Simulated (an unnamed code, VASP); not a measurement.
## WS2 in two plane-wave programs

One calculation is typed for both programs; each brings its own data sets. How far apart do they land? The cell is taken from a series of runs on this material, whose earlier steps may have relaxed, scaled, displaced or heated it; both programs get it as it stands.

Main program and level: unnamed code; plane waves, with VASP 6.6.1 beside it; r2SCAN with rVV10.

## 1. The structure

The structure is hexagonal, space group P6_3/mmc (No. 194). The conventional cell has a = 3.146 Å, b = 3.146 Å, c = 12.696 Å, α = 90.00°, β = 90.00°, γ = 120.00°. W has 6 S at 2.40 Å nearest. Nearest to S lie 3 W at 2.40 Å. Farther neighbours and most contacts between anions are not listed.

## 2. The unnamed code: relaxation of cell and atoms, r2SCAN with rVV10

The unnamed code runs on its default PAW (the set named soft_2) files.

The relaxed volume is the usual yardstick between codes: in a stiff, nearly cubic crystal its relative difference is about their pressure difference at one cell divided by the bulk modulus.

The input, input.yaml:

```yaml
crystal:
  lattice:
    - [3.1460682326, 0.0, 0.0]
    - [-1.5730341163, 2.7245750115, 0.0]
    - [0.0, 0.0, 12.696271662]
  atoms:
    - { symbol: W, position: [0.3333333333, 0.6666666667, 0.25] }
    - { symbol: W, position: [0.6666666667, 0.3333333333, 0.75] }
    - { symbol: S, position: [0.3333333333, 0.6666666667, 0.6265456302] }
    - { symbol: S, position: [0.6666666667, 0.3333333333, 0.1265456302] }
    - { symbol: S, position: [0.3333333333, 0.6666666667, 0.8734543698] }
    - { symbol: S, position: [0.6666666667, 0.3333333333, 0.3734543698] }
kpoints:
  mp_grid: { grid: [9, 9, 2] }
hamiltonian:
  xc: r2scan
  dispersion: rvv10
scf:
  occupations: { method: fixed }
output:
  forces: true
  stress: true
  eigenvalues: true
relax:
  adjacent_minimum: "off"
  f_tol: 0.001
  max_steps: 60
  cell: { stress_tol: 0.01 }
```

Started as:

```sh
dft run input.yaml --threads 4 --pin off --max-ram 14336MiB --backend cpu --events-out ev --progress --plain --runs-dir out
```

Numbers of over 12 decimals in the logs are rounded to 6 here.

Log:

```text
Engine: dft, aarch64-unknown-linux-gnu
Pseudopotentials: kind: paw
Pseudopotential: W, paw, valence charge 14, recommended cutoff 500 eV (meta_gga), W.paw
Pseudopotential: S, paw, valence charge 6, recommended cutoff 500 eV (meta_gga), S.paw
Functional definition: r2SCAN+rVV10
  parameter k0 = 0.174
  parameter k1 = 0.065
  parameter a1 = 4.9479
  exchange = r2scan_x(k0 = k0, k1 = k1, a1 = a1)
  correlation = r2scan_c + rvv10(11.95, 0.0093)
Crystal: 6 atoms, lattice volume = 108.829 Å³
Basis set: ecut = 500 eV, 2735 PW (Γ), exchange–correlation on 108×108×432 points (64 copies of the dense FFT grid, shifted against one another)
Bands: 32, of which v1, the nominal top of the filled ones, is band 26 counted from 1 (25 counted from 0)
Symmetry: 24 space group operations
Space group: P63/mmc (ITA 194), of the structure as read, at distance tolerance 4.8e-5 Å
k-points: 24 of 162
Non-local potential: W, projectors of the file, l = 0: 3, l = 1: 2, l = 2: 2, l = 3: 1
Non-local potential: S, projectors of the file, l = 0: 2, l = 1: 2, l = 2: 2
PAW form: soft (Blöchl's): semilocal exchange-correlation on the pseudo side does not see the compensation charge
rVV10 density: all electrons in the spheres
PAW frozen core: W, regenerated for the run's functional (the file was generated under x = pbe(κ = 0.804, μ = 0.219515), c = pbe(β = 0.066725))
PAW frozen core: S, regenerated for the run's functional (the file was generated under x = pbe(κ = 0.804, μ = 0.219515), c = pbe(β = 0.066725))
PAW one-centre angular grid: W, 590 points (default); XC on 160 Gauss nodes
PAW one-centre angular grid: S, 302 points (default); XC on 160 Gauss nodes
Initial density: superposition of atomic densities (neutral atoms: chi_scale 0, normalization atom), corrected by the library's trained network
Initial wavefunctions: pseudopotential atomic-orbital guess
Functional: x = r2scan, c = r2scan + rvv10(b = 11.95, C = 0.0093); τ floored in thin density (d = 2e-4 eV/Å³)
SCF iter   1: F=—  HF=-24415.334151 eV  |F-HF|=—  |Δ(HF+E_count)|=         —  Δρ=8.28e-3  dr2=5.65e-2  dr2_τ=1.72e-1  ethr=1.77e-3  ⟨swp⟩=5.0  Hψ=3142  notcnv=0  defer=69
preconditioner: auto → Resta (q_TF=auto, 2.412 Å⁻¹)  ε∞=6.7  [insulator: Δε(μ)=1.327 eV  Ē_g=8.919 eV  n_scr=26 (ndim 8)  ℏωp=21.4 eV  f_vac=0.028  ε∞_Penn≈6.7]
SCF iter   2: F=—  HF=-24415.474170 eV  |F-HF|=—  |Δ(HF+E_count)|=   1.40e-1  Δρ=4.68e-3  dr2=1.71e-2  dr2_τ=2.48e-3  ethr=1.09e-4  ⟨swp⟩=2.2  Hψ=1458  notcnv=0  defer=87
SCF iter   3: F=—  HF=-24415.477597 eV  |F-HF|=—  |Δ(HF+E_count)|=   3.43e-3  Δρ=2.66e-3  dr2=3.99e-3  dr2_τ=4.33e-4  ethr=3.29e-5  ⟨swp⟩=2.1  Hψ=999  notcnv=0  defer=93
SCF iter   4: F=—  HF=-24415.480466 eV  |F-HF|=—  |Δ(HF+E_count)|=   2.87e-3  Δρ=4.56e-4  dr2=2.70e-4  dr2_τ=9.73e-6  ethr=7.67e-6  ⟨swp⟩=2.5  Hψ=1241  notcnv=0  defer=93
SCF iter   5: F=—  HF=-24415.480518 eV  |F-HF|=—  |Δ(HF+E_count)|=   5.20e-5  Δρ=7.68e-5  dr2=1.59e-5  dr2_τ=2.50e-7  ethr=5.20e-7  ⟨swp⟩=2.0  Hψ=1090  notcnv=0  defer=83
SCF iter   6: F=—  HF=-24415.480523 eV  |F-HF|=—  |Δ(HF+E_count)|=   5.07e-6  Δρ=1.69e-5  dr2=5.61e-7  dr2_τ=9.98e-9  ethr=3.07e-8  ⟨swp⟩=2.0  Hψ=1146  notcnv=0  defer=37
SCF iter   7: F=-24415.480523 eV  HF=-24415.480523 eV  |F-HF|=3.12e-9  |Δ(HF+E_count)|=   1.52e-7  Δρ=2.50e-6  dr2=5.28e-9  dr2_τ=3.10e-10  ethr=1.92e-10  ⟨swp⟩=11.2  Hψ=4295  notcnv=0
SCF 1 converged in 7 iterations: F = -24415.480523 eV  dr2 = 5.28e-9
  greatest PAW one-centre occupation: 0.999 electrons in one spin orbital (limit 2), on the W atom at site 1 (counted from 0), in its partial waves of l = 0
relax step   1: F+E_penalty+E_count = -24415.48052312 eV  Δ(F+E_penalty+E_count) = +0.000e0 eV  max|allowed force component| = 1.034e-1 eV/Å  Δτ_max = 0.0000 Å  P = +1.835 GPa  Ω = 108.829 Å³  (7 SCF iters, dr2 threshold 1.00e-7 eV, accepted)
[...]
relax step   5: F+E_penalty+E_count = -24415.49627073 eV  Δ(F+E_penalty+E_count) = +1.770e-6 eV  max|allowed force component| = 1.415e-3 eV/Å  Δτ_max = 0.0031 Å  P = +0.004 GPa  Ω = 108.727 Å³  energy of the carried Pulay correction = +2.760e-5 eV  (6 SCF iters, dr2 threshold 8.04e-9 eV, accepted)
[...]
relax step   6: F+E_penalty+E_count = -24415.49627298 eV  Δ(F+E_penalty+E_count) = -2.250e-6 eV  max|allowed force component| = 6.133e-6 eV/Å  Δτ_max = 0.0002 Å  P = -0.000 GPa  Ω = 108.719 Å³  energy of the carried Pulay correction = +2.959e-5 eV  (5 SCF iters, dr2 threshold 1.25e-10 eV, accepted)
[...]
relax step   7: F+E_penalty+E_count = -24415.49624888 eV  Δ(F+E_penalty+E_count) = +2.410e-5 eV  max|allowed force component| = 1.943e-5 eV/Å  Δτ_max = 0.0000 Å  P = +0.000 GPa  Ω = 108.719 Å³  stress off target by 3.34e-3 GPa  SCF on the basis re-selected at this cell (its energy is not comparable with the rows above)  (6 SCF iters)
basis re-selected at this cell: Δ(F+E_penalty+E_count) = +2.410e-5 eV, ΔP = +0.001 GPa vs the last step (what re-selecting the basis moved, of the pressure what is left beyond the Pulay correction that the steps carried, after the strain that the cell walked since its last selection, with what the two solves' SCF thresholds leave and, on support functions, any second-order correction that the steps lacked; it is no m [...]
SCF converged after 6 iterations
Free energy (F): -24415.496249 eV
Harris-Foulkes:  -24415.496249 eV  (|F-HF|=1.09e-11)
Internal energy: -24415.496249 eV  (E = F + TS)
E sigma→0 (E₀):  -24415.496249 eV
Fermi energy:    11.226594 eV
--- Per-component energies (eV) ---
  E_band       = -432.536678
  E_kinetic    = 1333.169305
  E_local      = -3633.344339  (includes V_loc(G=0)·N_el)
  E_nonlocal   = 115.373347
  E_hartree    = 1447.267518
  E_xc         = -858.988304
  E_vxc        = -899.631911  (∫ρ·V_xc dr)
  E_paw        = -19624.324806  (= ΣΔE_a)
  E_vpaw       = -287.113909  (= ΣTr[D̂ρ^β])
  E_aug_tail   = -0.000058  (compensation charges beyond the density's cutoff)
  E_vtau       = 44.475838  (kinetic-family band-sum trace: ∫τ·v_τ [+ j·A + Jᵃ·Aᵃ] dr)
  E_ewald      = -3193.033947
  E_core_change = -1.614965  (= ΣΔE_core)
  E_smearing   = -0.000000  (= −TS)
  E_closure    = 0.000000  (closes the sum)
  Σ components = -24415.496249   (vs F -24415.496249, Δ=0.00e0)
--- Forces (eV/Å), atoms counted from 1 ---
  atom   1  W     -0.00000000     0.00000000    -0.00000000
  atom   2  W      0.00000000    -0.00000000     0.00000000
  atom   3  S     -0.00000000     0.00000000     0.00001943
  atom   4  S      0.00000000    -0.00000000     0.00001943
  atom   5  S     -0.00000000     0.00000000    -0.00001943
  atom   6  S      0.00000000    -0.00000000    -0.00001943
  max |Σ_I F_I| component: 6.94e-18 eV/Å
--- Stress (GPa, compression-positive) ---
        0.002138       0.000000      -0.000000
        0.000000       0.002138      -0.000000
       -0.000000      -0.000000      -0.003338
  P = ⅓ Tr σ = 0.0003 GPa (0.003 kbar)
--- Band table (eV; the first three rows and the last of 24) ---
  k-point 0: bands = [... 22 lower, 8.8343, 9.5132, 10.0570, 11.2266, 13.6592, 13.6592, 13.6675, 13.6675, ... 2 higher]
  k-point 1: bands = [... 22 lower, 8.8119, 8.8119, 10.8910, 10.8910, 13.6545, 13.6545, 13.6545, 13.6545, ... 2 higher]
  k-point 2: bands = [... 22 lower, 8.8529, 9.7295, 10.0528, 10.8349, 13.3245, 13.5324, 13.5352, 13.6270, ... 2 higher]
  k-point 23: bands = [... 22 lower, 8.0017, 8.0017, 10.5227, 10.5227, 12.5168, 12.5168, 14.0129, 14.0129, ... 2 higher]
--- Relaxed structure (6 steps of the walk, 5 accepted, 1 SCFs on fresh bases) ---
  F+E_penalty+E_count = -24415.49624888 eV   max|allowed force component| = 1.943e-5 eV/Å   (the final SCF, on the basis selected at the relaxed cell)
  cell:  # Å, volume = 108.7192 Å³
    - [3.169896, 0, 0]
    - [-1.584948, 2.745210, 0]
    - [0, 0, 12.493550]
  atoms:
    - { symbol: W, position: [0.333333, 0.666667, 0.250000] }
    - { symbol: W, position: [0.666667, 0.333333, 0.750000] }
    - { symbol: S, position: [0.333333, 0.666667, 0.624912] }
    - { symbol: S, position: [0.666667, 0.333333, 0.124912] }
    - { symbol: S, position: [0.333333, 0.666667, 0.875088] }
    - { symbol: S, position: [0.666667, 0.333333, 0.375088] }
```

Elapsed: 36 s, on 4 threads of Arm Neoverse V1, shared host; peak memory 0.82 GiB.

Reading the cycles: dr2 is the Hartree energy of the density residual (eV), the measure of convergence; HF is the Harris–Foulkes estimate of the energy, which meets the free energy F at convergence.

[end of part 1 of 2]

[Lines on the potential files, build, host, timing and source positions are cut from VASP's logs without a mark.]

[Logs are printed without paths, hosts, clocks, repeated set-up lines and the standing remarks that a program may print on its own settings, such as how far it seeks lower states.]

[Hosts, paths, dates, database ids (printed as entryN), source tags and the programs' standing remarks are cut or masked in the printed files.]

[VASP runs that did not converge can be left out without a line of their own.]
